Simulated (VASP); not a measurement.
A run of VASP 6.6.1:

File INCAR:

```
PREC = Accurate
ENCUT = 520
EDIFF = 1E-6
ISMEAR = 0
SIGMA = 0.01
LREAL = False
LASPH = True
NELM = 100
ALGO = Normal
ISIF = 2
LWAVE = False
LCHARG = True
GGA = PE
LELF = True
LVHAR = True
NBANDS = 24
```

The input KPOINTS:

```
Automatic mesh
0
Gamma
  7 7 7
```

Contents of POSCAR:

```
CaZrN2
1.0
    1.6570900000      0.9567220000      5.6066930000
   -1.6570900000      0.9567220000      5.6066930000
    0.0000000000     -1.9134430000      5.6066930000
Ca Zr N
1 1 2
Direct
    0.0000000000      0.0000000000      0.0000000000
    0.5000000000      0.5000000000      0.5000000000
    0.2381220000      0.2381220000      0.2381220000
    0.7618780000      0.7618780000      0.7618780000
```

Potentials or basis: VASP PAW PBE potentials, release 64 (Ca_sv, Zr_sv, N).

Command:

```bash
$ cat potpaw_PBE.64/Ca_sv/POTCAR potpaw_PBE.64/Zr_sv/POTCAR potpaw_PBE.64/N/POTCAR > POTCAR
$ mpirun -np 1 vasp_std > vasp.out
```

Hardware: 1 thread of Intel(R) Xeon(R) 6975P-C (Granite Rapids), on a shared host.

**Question.** Estimate the wall time of this run.

**Answer.** Wall time 83 s on 1 thread of Intel(R) Xeon(R) 6975P-C (Granite Rapids), on a shared host, peak memory 0.35 GiB. Counts: scf iterations 14, k points 44.
